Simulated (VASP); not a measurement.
# Co2Si: molecular dynamics, part 2 of 2

Wanted: temperature and structure of Co2Si along a short trajectory. The start is a cell from a database of measured crystal structures.

VASP 6.6.1; PBE, spin-polarised from a ferromagnetic start; plane waves and PAW (Co, Si).

Still holding for the runs below: The magnetic state follows from one typed start and may not be the lowest.

So far. Step 2 (Relax the host): The run ended after 24 ionic steps, 0.080 eV below its first step, once forces and stress met EDIFFG = -0.03.

### Step 4. Molecular dynamics, ensemble nve, n steps 120

Contents of INCAR:

```
SYSTEM = Co2Si
PREC = Normal
ENCUT = 230
EDIFF = 1E-04
NELM = 120
ISMEAR = -1
SIGMA = 0.0259
LREAL = Auto
ALGO = Fast
GGA = PE
NBANDS = 143
ISPIN = 2
MAGMOM = 2 2 2 2 2 2 2 2 2 2 2 2 2 2 2 2 0 0 0 0 0 0 0 0
LASPH = .TRUE.
LMAXMIX = 4
LWAVE = .FALSE.
LCHARG = .FALSE.
NCORE = 4
IBRION = 0
NSW = 120
POTIM = 2
TEBEG = 100
TEEND = 100
ISYM = 0
ISIF = 2
NELMIN = 4
MAXMIX = 40
NBLOCK = 1
RANDOM_SEED = 801980 0 0
NWRITE = 1
MDALGO = 1
ANDERSEN_PROB = 0
```

Contents of POSCAR:

```
Co2Si
   1.00000000000000
     4.8785854336999996    3.7060678466999999    0.0000000000000000
    -4.8785854336999996    3.7060678466999999    0.0000000000000000
     0.0000000000000000    0.0000000000000000    7.0337798780999998
  Co              Si
    16     8
Direct
     0.5401160382639052    0.2205066683940618    0.9482192574869872
     0.0426450857142685    0.7218457386974713    0.9349694738241436
     0.4699074471526939    0.7964665596965605    0.0746588202909148
     0.9663938615001876    0.2996114309348305    0.0690201575151181
     0.2262316951986272    0.0309174564584027    0.4351653392148557
     0.7182495151810893    0.5423269775942082    0.4393782472450829
     0.7953024979935961    0.9604590298184768    0.5775325706802967
     0.2928132486824651    0.4743501445350277    0.5637508765295831
     0.6169889139118275    0.1495387706183438    0.2832277585230853
     0.1086806419823357    0.6425440349663295    0.2776791335514479
     0.3975029836417142    0.8722510022193739    0.7239855878108583
     0.8935861959508594    0.3548757128323999    0.7168596612193106
     0.1414991044437503    0.1107480616875667    0.7883924623513523
     0.6466952190568304    0.5983073966935636    0.7901074416117848
     0.8676817011475175    0.9103124357566488    0.2215064191060823
     0.3560393910187832    0.3955575946979462    0.2215370687161770
     0.7747989685328056    0.9760402345282339    0.9009234913745391
     0.2736477635588698    0.4893743183033937    0.8899458984454743
     0.2314073389262489    0.0244076381736315    0.1024359095560248
     0.7347082956795428    0.5280721773890448    0.1151078406188672
     0.4873116664611705    0.7741811701543034    0.4001598187245763
     0.9850796268166025    0.2766250578565425    0.4034478728727601
     0.5282652305806113    0.2336618663445810    0.6106989766018539
     0.0291893607254439    0.7320539008712403    0.6086609049831029

  0.11618086E-02  0.30990996E-03 -0.74011658E-03
  0.30342263E-02 -0.12435787E-02 -0.28344522E-04
  0.53209574E-03  0.12676790E-02 -0.24704746E-02
  0.54059153E-03 -0.11263904E-02  0.59110832E-03
 -0.15849644E-02 -0.59459427E-03 -0.38866597E-03
 -0.19003683E-02 -0.53763763E-03  0.34417141E-03
  0.26078815E-03  0.15331406E-02  0.85932311E-03
 -0.10719344E-02  0.19085423E-03 -0.37857550E-03
 -0.32314217E-03  0.12443998E-02 -0.22436588E-02
 -0.30010677E-02 -0.18356719E-02  0.35359177E-03
  0.17388638E-02  0.49194723E-03  0.19315691E-02
  0.13595404E-02 -0.25493002E-02 -0.18922955E-03
  0.88233229E-05  0.32552604E-04  0.37872252E-04
 -0.45057706E-03 -0.10959394E-02  0.17795184E-02
  0.81453740E-04 -0.70717463E-03  0.54295164E-03
  0.51678660E-03  0.16843688E-02 -0.17647213E-02
  0.45939099E-05 -0.18584213E-02 -0.15997818E-02
  0.23467432E-03  0.23037518E-02  0.68278569E-03
 -0.76796693E-04  0.31223927E-03 -0.12427794E-02
  0.31262985E-04  0.23052875E-02  0.13833304E-02
 -0.31941240E-03 -0.24229446E-03 -0.81821999E-03
 -0.15708352E-02 -0.86293124E-03  0.97521513E-03
 -0.16747933E-02  0.19924211E-02 -0.14841914E-02
  0.10604757E-02  0.59548408E-03 -0.31922907E-03

           1
   2.00000000000000
  0.10000000E+01  0.00000000E+00  0.00000000E+00  0.00000000E+00
  0.54043781E+00  0.22035215E+00  0.94800881E+00
  0.42931482E-01  0.72088824E+00  0.93496141E+00
  0.47035857E+00  0.79669955E+00  0.73956360E-01
  0.96620074E+00  0.29919669E+00  0.69188235E-01
  0.22574638E+00  0.31081900E-01  0.43505483E+00
  0.71771491E+00  0.54257144E+00  0.43947611E+00
  0.79576964E+00  0.96081926E+00  0.57777691E+00
  0.29264502E+00  0.47462136E+00  0.56364323E+00
  0.61725845E+00  0.14994078E+00  0.28258979E+00
  0.10757018E+00  0.64266387E+00  0.27777967E+00
  0.39799215E+00  0.87202732E+00  0.72453481E+00
  0.89317700E+00  0.35390917E+00  0.71680586E+00
  0.14150970E+00  0.11075504E+00  0.78840323E+00
  0.64630715E+00  0.59810404E+00  0.79061343E+00
  0.86750758E+00  0.91010492E+00  0.22166080E+00
  0.35659981E+00  0.39590615E+00  0.22103528E+00
  0.77429846E+00  0.97553784E+00  0.90046861E+00
  0.27431748E+00  0.48994783E+00  0.89014004E+00
  0.23147585E+00  0.24507631E-01  0.10208253E+00
  0.73533673E+00  0.52868780E+00  0.11550118E+00
  0.48718082E+00  0.77418126E+00  0.39992716E+00
  0.98452480E+00  0.27671420E+00  0.40372517E+00
  0.52845955E+00  0.23454277E+00  0.61027696E+00
  0.29567412E-01  0.73199721E+00  0.60857013E+00
  0.00000000E+00  0.00000000E+00  0.00000000E+00
  0.00000000E+00  0.00000000E+00  0.00000000E+00
  0.00000000E+00  0.00000000E+00  0.00000000E+00
  0.00000000E+00  0.00000000E+00  0.00000000E+00
  0.00000000E+00  0.00000000E+00  0.00000000E+00
  0.00000000E+00  0.00000000E+00  0.00000000E+00
  0.00000000E+00  0.00000000E+00  0.00000000E+00
  0.00000000E+00  0.00000000E+00  0.00000000E+00
  0.00000000E+00  0.00000000E+00  0.00000000E+00
  0.00000000E+00  0.00000000E+00  0.00000000E+00
  0.00000000E+00  0.00000000E+00  0.00000000E+00
  0.00000000E+00  0.00000000E+00  0.00000000E+00
  0.00000000E+00  0.00000000E+00  0.00000000E+00
  0.00000000E+00  0.00000000E+00  0.00000000E+00
  0.00000000E+00  0.00000000E+00  0.00000000E+00
  0.00000000E+00  0.00000000E+00  0.00000000E+00
  0.00000000E+00  0.00000000E+00  0.00000000E+00
  0.00000000E+00  0.00000000E+00  0.00000000E+00
  0.00000000E+00  0.00000000E+00  0.00000000E+00
  0.00000000E+00  0.00000000E+00  0.00000000E+00
  0.00000000E+00  0.00000000E+00  0.00000000E+00
  0.00000000E+00  0.00000000E+00  0.00000000E+00
  0.00000000E+00  0.00000000E+00  0.00000000E+00
  0.00000000E+00  0.00000000E+00  0.00000000E+00
  0.00000000E+00  0.00000000E+00  0.00000000E+00
  0.00000000E+00  0.00000000E+00  0.00000000E+00
  0.00000000E+00  0.00000000E+00  0.00000000E+00
  0.00000000E+00  0.00000000E+00  0.00000000E+00
  0.00000000E+00  0.00000000E+00  0.00000000E+00
  0.00000000E+00  0.00000000E+00  0.00000000E+00
  0.00000000E+00  0.00000000E+00  0.00000000E+00
  0.00000000E+00  0.00000000E+00  0.00000000E+00
  0.00000000E+00  0.00000000E+00  0.00000000E+00
  0.00000000E+00  0.00000000E+00  0.00000000E+00
  0.00000000E+00  0.00000000E+00  0.00000000E+00
  0.00000000E+00  0.00000000E+00  0.00000000E+00
  0.00000000E+00  0.00000000E+00  0.00000000E+00
  0.00000000E+00  0.00000000E+00  0.00000000E+00
  0.00000000E+00  0.00000000E+00  0.00000000E+00
  0.00000000E+00  0.00000000E+00  0.00000000E+00
  0.00000000E+00  0.00000000E+00  0.00000000E+00
  0.00000000E+00  0.00000000E+00  0.00000000E+00
  0.00000000E+00  0.00000000E+00  0.00000000E+00
  0.00000000E+00  0.00000000E+00  0.00000000E+00
  0.00000000E+00  0.00000000E+00  0.00000000E+00
  0.00000000E+00  0.00000000E+00  0.00000000E+00
  0.00000000E+00  0.00000000E+00  0.00000000E+00
  0.00000000E+00  0.00000000E+00  0.00000000E+00
```

Contents of KPOINTS:

```
Automatic mesh
0
Gamma
2 2 2
0 0 0
```

Potentials, in the order of the species: Co and Si (PBE family, release 64).

Run with:

```console
mpirun -np 4 vasp_std
```

It took 17 min on 4 MPI ranks of Intel Xeon 6975P-C (Granite Rapids), shared host; peak memory 0.82 GiB; 69 min of CPU time.

The trajectory, sampled:

| time (fs) | T (K) | potential (meV/atom) | conserved (meV/atom) |
| --- | --- | --- | --- |
| 2.0 | 100 | 0.0 | 0.00 |
| 18.0 | 104 | -0.5 | 0.00 |
| 34.0 | 109 | -1.2 | -0.01 |
| 50.0 | 96 | 0.5 | -0.02 |
| 66.0 | 97 | 0.3 | -0.03 |
| 82.0 | 101 | -0.2 | -0.04 |
| 98.0 | 95 | 0.5 | -0.05 |
| 114.0 | 112 | -1.5 | -0.06 |
| 128.0 | 115 | -2.0 | -0.08 |
| 144.0 | 105 | -0.8 | -0.09 |
| 160.0 | 93 | 0.7 | -0.10 |
| 176.0 | 89 | 1.2 | -0.11 |
| 192.0 | 103 | -0.5 | -0.12 |
| 208.0 | 99 | 0.0 | -0.13 |
| 224.0 | 84 | 1.8 | -0.13 |
| 240.0 | 121 | -2.7 | -0.15 |

Mean square displacement at the end: Co 0.0067 Å², Si 0.0041 Å².

Positions (Å) and forces (eV/Å) at 240.0 fs:

```xyz
24
Lattice="4.879 3.706 0.000 -4.879 3.706 0.000 0.000 0.000 7.034" Properties=species:S:1:pos:R:3:forces:R:3 pbc="T T T"
Co    1.612    2.839    6.560   -0.211   -0.229    0.408
Co   -3.322    2.814    6.638    0.177   -0.025   -0.203
Co   -1.562    4.659    0.493   -0.016    0.054   -0.350
Co    3.192    4.665    0.507    0.777    0.022   -0.068
Co    0.884    0.981    3.102   -0.408   -0.211   -0.051
Co    0.811    4.652    3.104    0.438    0.095   -0.124
Co   -0.798    6.519    3.983   -0.370    0.080    0.222
Co   -0.854    2.802    3.974    0.201    0.091    0.336
Co    2.251    2.827    2.005    0.296   -0.142    0.095
Co   -2.551    2.847    2.045   -0.701   -0.226   -0.340
Co   -2.287    4.653    5.080    0.419    0.038   -0.056
Co    2.587    4.643    5.068    0.266    0.180    0.068
Co    0.220    0.943    5.542   -0.619    0.138    0.074
Co    0.131    4.708    5.510    0.229   -0.458    0.312
Co   -0.134    6.571    1.589   -0.298   -0.233   -0.183
Co   -0.175    2.800    1.515    0.059   -0.077    0.085
Si   -0.987    6.544    6.343    0.002   -0.048   -0.061
Si   -1.028    2.750    6.283    0.072    0.538    0.068
Si    1.028    0.989    0.809    0.135   -0.073   -0.362
Si    0.986    4.653    0.800   -0.383    0.226   -0.179
Si   -1.417    4.674    2.774   -0.223    0.260    0.335
Si    3.391    4.670    2.828    0.430   -0.201   -0.138
Si    1.457    2.795    4.284   -0.138    0.247   -0.101
Si   -3.392    2.806    4.263   -0.140   -0.041    0.220
```

Numbers from this step:

| Item | Value |
| --- | --- |
| electronic cycles | 503 |
| moment of the cell, from the last line of the log | 4.977 μB |
| mean temperature over the second half | 99.4 K |
| drift of conserved energy | -0.6557 meV/atom/ps |

Second half of the stage. The pair distribution g(r) by r; read off at these points:

| r (Å) | Co-Co | Co-Si | Si-Si |
| --- | --- | --- | --- |
| 0.04 | 0 | 0 | 0 |
| 0.21 | 0 | 0 | 0 |
| 0.39 | 0 | 0 | 0 |
| 0.56 | 0 | 0 | 0 |
| 0.64 | 0 | 0 | 0 |
| 0.81 | 0 | 0 | 0 |
| 0.99 | 0 | 0 | 0 |
| 1.16 | 0 | 0 | 0 |
| 1.33 | 0 | 0 | 0 |
| 1.50 | 0 | 0 | 0 |
| 1.67 | 0 | 0 | 0 |
| 1.84 | 0 | 0 | 0 |
| 1.93 | 0 | 0 | 0 |
| 2.10 | 0 | 0 | 0 |
| 2.27 | 0 | 9.43 | 0 |
| 2.44 | 1.43 | 1.97 | 0 |
| 2.61 | 6.91 | 2.34 | 0 |
| 2.79 | 0.182 | 0.071 | 0 |
| 2.96 | 0 | 0 | 0 |
| 3.04 | 0 | 0.073 | 2.42 |
| 3.21 | 0 | 0.494 | 3.55 |
| 3.39 | 0 | 0 | 0 |
| 3.56 | 1.22 | 0 | 0.097 |
| 3.73 | 2.65 | 0 | 5.73 |
| 3.90 | 0.162 | 0 | 1.29 |
| 4.07 | 2.18 | 0.338 | 1.90 |
| 4.16 | 0.352 | 1.98 | 0.128 |
| 4.33 | 0.318 | 2.31 | 0 |
| 4.50 | 3.83 | 1.56 | 0 |
| 4.67 | 0.769 | 1.44 | 0 |
| 4.84 | 1.60 | 2.20 | 3.88 |
| 5.01 | 0.372 | 0.044 | 0.479 |
| 5.19 | 0.83 | 0.684 | 0 |
| 5.36 | 0.508 | 0.326 | 0 |
| 5.44 | 0.025 | 0.477 | 0.166 |
| 5.61 | 0.076 | 0.576 | 0.905 |
| 5.79 | 1.28 | 1.19 | 0.125 |
| 5.87 | 2.41 | 1.81 | 0.528 |
| 5.96 | 1.42 | 1.31 | 1.44 |

From every step, with the plain mean of all displacements taken off; figures from the saved frames alone differ a little. Mean square displacement against time:

| time (fs) | Co (Å²) | Si (Å²) |
| --- | --- | --- |
| 5 | 1.5e-4 | 1.0e-4 |
| 10 | 5.0e-4 | 4.0e-4 |
| 15 | 0.00115 | 9.0e-4 |
| 20 | 0.0019 | 0.0016 |
| 25 | 0.0029 | 0.00255 |
| 30 | 0.0039 | 0.0038 |
| 35 | 0.00505 | 0.0053 |
| 40 | 0.0061 | 0.0069 |
| 45 | 0.0072 | 0.0085 |
| 50 | 0.0082 | 0.0099 |
| 55 | 0.00905 | 0.0107 |
| 60 | 0.0099 | 0.011 |
| 65 | 0.0106 | 0.0106 |
| 70 | 0.0112 | 0.0099 |
| 75 | 0.0117 | 0.00905 |
| 80 | 0.012 | 0.0082 |
| 85 | 0.0121 | 0.00745 |
| 90 | 0.0121 | 0.0068 |
| 95 | 0.0118 | 0.00640 |
| 100 | 0.0115 | 0.0061 |
| 105 | 0.011 | 0.0059 |
| 110 | 0.0105 | 0.0058 |
| 115 | 0.00990 | 0.0057 |
| 120 | 0.0095 | 0.0058 |
| 125 | 0.00905 | 0.00585 |
| 130 | 0.0087 | 0.0059 |
| 135 | 0.00835 | 0.00605 |
| 140 | 0.0082 | 0.0061 |
| 145 | 0.008 | 0.00625 |
| 150 | 0.0079 | 0.0064 |
| 155 | 0.0078 | 0.00645 |
| 160 | 0.0078 | 0.0065 |
| 165 | 0.0078 | 0.00635 |
| 170 | 0.0078 | 0.0061 |
| 175 | 0.00785 | 0.0057 |
| 180 | 0.0079 | 0.0053 |
| 185 | 0.008 | 0.00485 |
| 190 | 0.008 | 0.0046 |
| 195 | 0.008 | 0.00455 |
| 200 | 0.008 | 0.0049 |
| 205 | 0.0079 | 0.00545 |
| 210 | 0.0078 | 0.0061 |
| 215 | 0.0076 | 0.00655 |
| 220 | 0.0074 | 0.0066 |
| 225 | 0.00725 | 0.00620 |
| 230 | 0.007 | 0.0055 |
| 235 | 0.0068 | 0.0046 |

### Step 5. Summary of results

| Property | Result |
| --- | --- |
| stage 1 (langevin, 100 to 100 K) | mean temperature over the second half 94.7 K |
| stage 2 (nve, from 100 K) | mean temperature over the second half 99.4 K |

Over the second half of the last stage the temperature averages 99 K (no thermostat; its first frame stands at 100 K). The stage lasts 238 fs, and over its second half the mean square displacements average 0.0079 Å² for Co and 0.0057 Å² for Si. In the last stage all atoms vibrate about fixed places. The run is short and the cell small, so averages carry sampling noise and a crystal can overheat past its melting point. Pair distances beyond half the cell's width count periodic images.

[Lines on the potential files, build, host, timing and source positions are cut from VASP's logs without a mark.]

[Logs are printed without paths, hosts, clocks, repeated set-up lines and the standing remarks that a program may print on its own settings, such as how far it seeks lower states.]

[Hosts, paths, dates, database ids (printed as entryN), source tags and the programs' standing remarks are cut or masked in the printed files.]

[Runs that stopped without an error message from VASP are left out.]
